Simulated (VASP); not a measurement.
# RuRh (F-43m) in VASP: single point with PBE

Aim: the single point of RuRh with PBE.

Program: VASP 6.6.1. These are calculated values, not measurements. Logs are shortened: lines on timing, memory, paths and dates and some standing lists are left out, and cuts for length are marked.

**1. The cell of the first run**

The structure is cubic, space group F-43m (No. 216). Conventional cell: a = 5.468 Å, b = 5.468 Å, c = 5.468 Å, α = 90.00°, β = 90.00°, γ = 90.00°. Ru (site symmetry -43m) has 4 Rh at 2.37 Å within 3.1 Å. Rh (site symmetry -43m) has 4 Ru at 2.37 Å within 3.1 Å.

The cell was generated, and may not be a known phase.

**2. Single point, PBE**

Contents of INCAR:

```
SYSTEM = RuRh
PREC = Accurate
ENCUT = 500
EDIFF = 1E-6
ISMEAR = 0
SIGMA = 0.1
LREAL = .FALSE.
LASPH = .TRUE.
NELM = 120
ALGO = Normal
ISIF = 2
LWAVE = .FALSE.
LCHARG = .FALSE.
GGA = PE
NBANDS = 22
GGA_COMPAT = .FALSE.
```

Contents of KPOINTS:

```
regular mesh
0
G
  18 18 18
  0 0 0
```

Contents of POSCAR:

```
RuRh
1.0
    0.0000000000      2.7340951176      2.7340951176
    2.7340951176      0.0000000000      2.7340951176
    2.7340951176      2.7340951176      0.0000000000
Ru Rh
1 1
Direct
    0.0000000000      0.0000000000      0.0000000000
    0.7500000000      0.7500000000      0.7500000000
```

Potentials or basis: VASP PAW PBE potentials, release 64 (Ru_pv, Rh_pv).

Run with:

```console
> cat potpaw_PBE.64/Ru_pv/POTCAR potpaw_PBE.64/Rh_pv/POTCAR > POTCAR
> mpirun -np 1 vasp_std > vasp.out
```

OUTCAR:

```text
SYSTEM = RuRh
   PREC = Accurate
   ENCUT = 500
   EDIFF = 1E-6
   ISMEAR = 0
   LREAL = .FALSE.
   LASPH = .TRUE.
   NELM = 120
   ISIF = 2
   GGA = PE

 ion  position               nearest neighbor table
   1  0.000  0.000  0.000-   2 2.37   2 2.37   2 2.37   2 2.37
   2  0.750  0.750  0.750-   1 2.37   1 2.37   1 2.37   1 2.37

  LATTYP: Found a face centered cubic cell.
 ALAT       =     5.4681902352

  Lattice vectors:

 A1 = (   0.0000000000,   2.7340951176,   2.7340951176)
 A2 = (   2.7340951176,   0.0000000000,   2.7340951176)
 A3 = (   2.7340951176,   2.7340951176,   0.0000000000)

Analysis of symmetry for initial positions (statically):
=====================================================================
 Subroutine PRICEL returns:
 Original cell was already a primitive cell.

 Routine SETGRP: Setting up the symmetry group for a
 face centered cubic supercell.

 Subroutine GETGRP returns: Found 24 space group operations
 (whereof 24 operations were pure point group operations)
 out of a pool of 48 trial point group operations.

The static configuration has the point symmetry T_d .

Analysis of symmetry for dynamics (positions and initial velocities):
=====================================================================
 Subroutine PRICEL returns:
 Original cell was already a primitive cell.

 Routine SETGRP: Setting up the symmetry group for a
 face centered cubic supercell.

 Subroutine GETGRP returns: Found 24 space group operations
 (whereof 24 operations were pure point group operations)
 out of a pool of 48 trial point group operations.

The dynamic configuration has the point symmetry T_d .

 Subroutine INISYM returns: Found 24 space group operations
 (whereof 24 operations are pure point group operations),
 and found     1 'primitive' translations

----------------------------------------------------------------------------------------

                                     Primitive cell

  volume of cell :      40.8762

  direct lattice vectors                    reciprocal lattice vectors
     0.000000000  2.734095118  2.734095118    -0.182875861  0.182875861  0.182875861
     2.734095118  0.000000000  2.734095118     0.182875861 -0.182875861  0.182875861
     2.734095118  2.734095118  0.000000000     0.182875861  0.182875861 -0.182875861

  length of vectors
     3.866594396  3.866594396  3.866594396     0.316750284  0.316750284  0.316750284

  position of ions in fractional coordinates (direct lattice)
     0.000000000  0.000000000  0.000000000
     0.750000000  0.750000000  0.750000000

  ion indices of the primitive-cell ions
   primitive index   ion index
                 1           1
                 2           2

----------------------------------------------------------------------------------------

 KPOINTS: regular mesh

Automatic generation of k-mesh.
 Grid dimensions read from file:
 generate k-points for:   18   18   18

 Generating k-lattice:

  Cartesian coordinates                     Fractional coordinates (reciprocal lattice)
    -0.010159770  0.010159770  0.010159770     0.055555556  0.000000000  0.000000000
     0.010159770 -0.010159770  0.010159770     0.000000000  0.055555556  0.000000000
     0.010159770  0.010159770 -0.010159770     0.000000000  0.000000000  0.055555556

  Length of vectors
     0.017597238  0.017597238  0.017597238

  Shift w.r.t. Gamma in fractional coordinates (k-lattice)
     0.000000000  0.000000000  0.000000000

 Subroutine IBZKPT returns following result:
 ===========================================

 Found    195 irreducible k-points:

 Following reciprocal coordinates:
            Coordinates               Weight
  0.000000  0.000000  0.000000      1.000000
  0.055556  0.000000  0.000000      8.000000
  0.111111  0.000000  0.000000      8.000000
  0.166667  0.000000  0.000000      8.000000
  0.222222  0.000000  0.000000      8.000000
  0.277778  0.000000  0.000000      8.000000
[... 16 lines left out ...]
 -0.277778  0.055556  0.000000     24.000000
 -0.222222  0.055556  0.000000     24.000000
 [... further k-points ...]
   k-points           NKPTS =    195   k-points in BZ     NKDIM =    195   number of bands    NBANDS=     22
   number of dos      NEDOS =    301   number of ions     NIONS =      2
   total plane-waves  NPLWV =  21952
   dimension x,y,z NGX =    28 NGY =   28 NGZ =   28
   dimension x,y,z NGXF=    56 NGYF=   56 NGZF=   56
   ions per type =               1   1
   NGX,Y,Z   is equivalent  to a cutoff of  12.04, 12.04, 12.04 a.u.
   NGXF,Y,Z  is equivalent  to a cutoff of  24.08, 24.08, 24.08 a.u.
 SYSTEM =  RuRh
   PREC   = accura    normal or accurate (medium, high low for compatibility)
   ISTART =      0    job   : 0-new  1-cont  2-samecut
   ICHARG =      2    charge: 1-file 2-atom 10-const
   ISPIN  =      1    spin polarized calculation?
   LNONCOLLINEAR =      F non collinear calculations
   LSORBIT =      F    spin-orbit coupling
   LASPH  =      T    aspherical Exc in radial PAW
   ENCUT  =  500.0 eV  36.75 Ry    6.06 a.u.   7.05  7.05  7.05*2*pi/ulx,y,z
   NELM   =    120;   NELMIN=  2; NELMDL= -5     # of ELM steps
   EDIFF  = 0.1E-05   stopping-criterion for ELM
   LREAL  =      F    real-space projection
   EDIFFG = 0.1E-04   stopping-criterion for IOM
   NSW    =      0    number of steps for IOM
   IBRION =     -1    ionic relax: 0-MD 1-quasi-New 2-CG
   NFREE  =      0    steps in history (QN), initial steepest desc. (CG)
   ISIF   =      2    stress and relaxation
   ISYM   =      2    0-nonsym 1-usesym 2-fastsym
   POTIM  = 0.5000    time-step for ionic-motion
   TEBEG  =    0.0;   TEEND  =   0.0 temperature during run
   PSTRESS=    0.0 pullay stress
   NELECT =      29.0000    total number of electrons
   NUPDOWN=      -1.0000    fix difference up-down
   EMIN   =  10.00;   EMAX   =-10.00  energy-range for DOS
   EFERMI =   0.00;   METHOD = LEGACY
   ISMEAR =     0;   SIGMA  =   0.10  broadening in eV -4-tet -1-fermi 0-gaus
   EFERMI_NEDOS =   21; number of points for ismear=-14 and -15
   IALGO  =     38    algorithm
   IMIX   =      4    mixing-type and parameters
     AMIX     =   0.40;   BMIX     =  1.00
     AMIX_MAG =   1.60;   BMIX_MAG =  1.00
  volume/ion in A,a.u.               =      20.44       137.92
  Fermi-wavevector in a.u.,A,eV,Ry     =   1.460104  2.759197 29.006322  2.131905
  Thomas-Fermi vector in A             =   2.576593
   LORBIT       =      0    0 simple, 1 ext, 2 COOP (PROOUT), +10 PAW based schemes
   GGA     = PE    functional components
   LHFCALC =     F    Hartree Fock is set to
   AEXX    =    0.0000 exact exchange contribution
   IVDW    =     0    specifies the selected vdW correction
   LEPSILON=     F    determine dielectric tensor
   LRPA    =     F    only Hartree local field effects (RPA)
 non-spin polarized calculation
 Gauss-broadening in eV      SIGMA  =   0.10
  energy-cutoff  :      500.00
  volume of cell :       40.88
 maximum number of plane-waves:      1056
   NGX = 15   NGY = 15   NGZ = 15

 number of electron      28.9999992 magnetization

 Free energy of the ion-electron system (eV)
  ---------------------------------------------------
  ext. energy  EPLUGINS =         0.00000000
  ---------------------------------------------------
  free energy    TOTEN  =       -14.26022269 eV

  energy without entropy =      -14.25402863  energy(sigma->0) =      -14.25712566

 E-fermi :   6.9017     XC(G=0): -11.2797

 val. band max:        6.9013531723   @ k =  -0.3889   0.1667   0.0556
 cond. band min:       6.9052328390   @ k =   0.4444   0.2778   0.0556
 fundamental gap:      0.0038796667
 Fermi energy:         6.9017114853

 k-point     1 :       0.0000    0.0000    0.0000
  band No.  band energies     occupation
      1     -40.1362      2.00000
      2     -40.1362      2.00000
      3     -40.1362      2.00000
      4     -35.9397      2.00000
      5     -35.9397      2.00000
      6     -35.9397      2.00000
[... 14 lines left out ...]
     21      19.7236      0.00000
     22      19.7236      0.00000

 k-point     2 :       0.0556    0.0000    0.0000
  band No.  band energies     occupation
      1     -40.1366      2.00000
      2     -40.1366      2.00000
      3     -40.1362      2.00000
      4     -35.9401      2.00000
      5     -35.9392      2.00000
      6     -35.9392      2.00000
[... 14 lines left out ...]
     21      19.5764      0.00000
     22      19.5764      0.00000

 k-point     3 :       0.1111    0.0000    0.0000
  band No.  band energies     occupation
      1     -40.1379      2.00000
      2     -40.1379      2.00000
      3     -40.1360      2.00000
      4     -35.9411      2.00000
      5     -35.9376      2.00000
      6     -35.9376      2.00000
[... 14 lines left out ...]
     21      19.2054      0.00000
     22      19.2054      0.00000

 k-point     4 :       0.1667    0.0000    0.0000
  band No.  band energies     occupation
      1     -40.1398      2.00000
      2     -40.1398      2.00000
      3     -40.1357      2.00000
      4     -35.9426      2.00000
      5     -35.9353      2.00000
      6     -35.9353      2.00000
[... 14 lines left out ...]
     21      18.7257      0.00000
     22      18.7257      0.00000

 k-point     5 :       0.2222    0.0000    0.0000
  band No.  band energies     occupation
      1     -40.1421      2.00000
      2     -40.1421      2.00000
      3     -40.1353      2.00000
      4     -35.9443      2.00000
      5     -35.9324      2.00000
      6     -35.9324      2.00000
[... 417 lines left out ...]
 k-point    22 :      -0.3333    0.0556    0.0000
  band No.  band energies     occupation
      1     -40.1509      2.00000
      2     -40.1471      2.00000
      3     -40.1321      2.00000
      4     -35.9503      2.00000
      5     -35.9261      2.00000
      6     -35.9229      2.00000
[... 14 lines left out ...]
     21      17.4944      0.00000
     22      17.7112      0.00000

 k-point    23 :      -0.2778    0.0556    0.0000
  band No.  band energies     occupation
      1     -40.1486      2.00000
      2     -40.1448      2.00000
      3     -40.1327      2.00000
      4     -35.9485      2.00000
      5     -35.9290      2.00000
      6     -35.9255      2.00000
[... 14 lines left out ...]
     21      17.7127      0.00000
     22      18.0621      0.00000

 k-point    24 :      -0.2222    0.0556    0.0000
  band No.  band energies     occupation
      1     -40.1458      2.00000
      2     -40.1423      2.00000
      3     -40.1334      2.00000
      4     -35.9465      2.00000
      5     -35.9321      2.00000
      6     -35.9286      2.00000
[... 14 lines left out ...]
     21      17.9657      0.00000
     22      18.6948      0.00000

 [... further k-points ...]

------------------------ aborting loop because EDIFF is reached ----------------------------------------

  FORCE on cell =-STRESS in cart. coord.  units (eV):
  Direction    XX          YY          ZZ          XY          YZ          ZX
  --------------------------------------------------------------------------------------
  -------------------------------------------------------------------------------------
  Total        0.0531635      0.0531635      0.0531635      0.0000000      0.0000000      0.0000000
  in kB        2.0837882      2.0837882      2.0837882      0.0000000      0.0000000      0.0000000
  external PRESSURE =       2.0837882 kB  Pullay stress =       0.0000000 kB

 VOLUME and BASIS-vectors are now :
 -----------------------------------------------------------------------------
  energy-cutoff  :      500.00
  volume of cell :       40.88
      direct lattice vectors                 reciprocal lattice vectors
     0.000000000  2.734095118  2.734095118    -0.182875861  0.182875861  0.182875861
     2.734095118  0.000000000  2.734095118     0.182875861 -0.182875861  0.182875861
     2.734095118  2.734095118  0.000000000     0.182875861  0.182875861 -0.182875861

 POSITION                                       TOTAL-FORCE (eV/Angst)
 -----------------------------------------------------------------------------------
      0.00000      0.00000      0.00000        -0.000000     -0.000000     -0.000000
      4.10114      4.10114      4.10114         0.000000      0.000000      0.000000
 -----------------------------------------------------------------------------------
    total drift:                               -0.000002     -0.000002     -0.000002

  FREE ENERGIE OF THE ION-ELECTRON SYSTEM (eV)
  ---------------------------------------------------
  free  energy   TOTEN  =       -14.2602226853 eV

  energy  without entropy=      -14.2540286344  energy(sigma->0) =      -14.25712566
```

Run time: 79 s. Hardware: 1 thread of Intel Xeon 8481C, shared host; peak memory 0.28 GiB.

What came out:

```yaml
Free_energy: -14.2602 eV
Pressure: 0.2 GPa
Band_gap_on_the_k_mesh: zero (an odd number of electrons rules out a gap without spin polarisation)
```
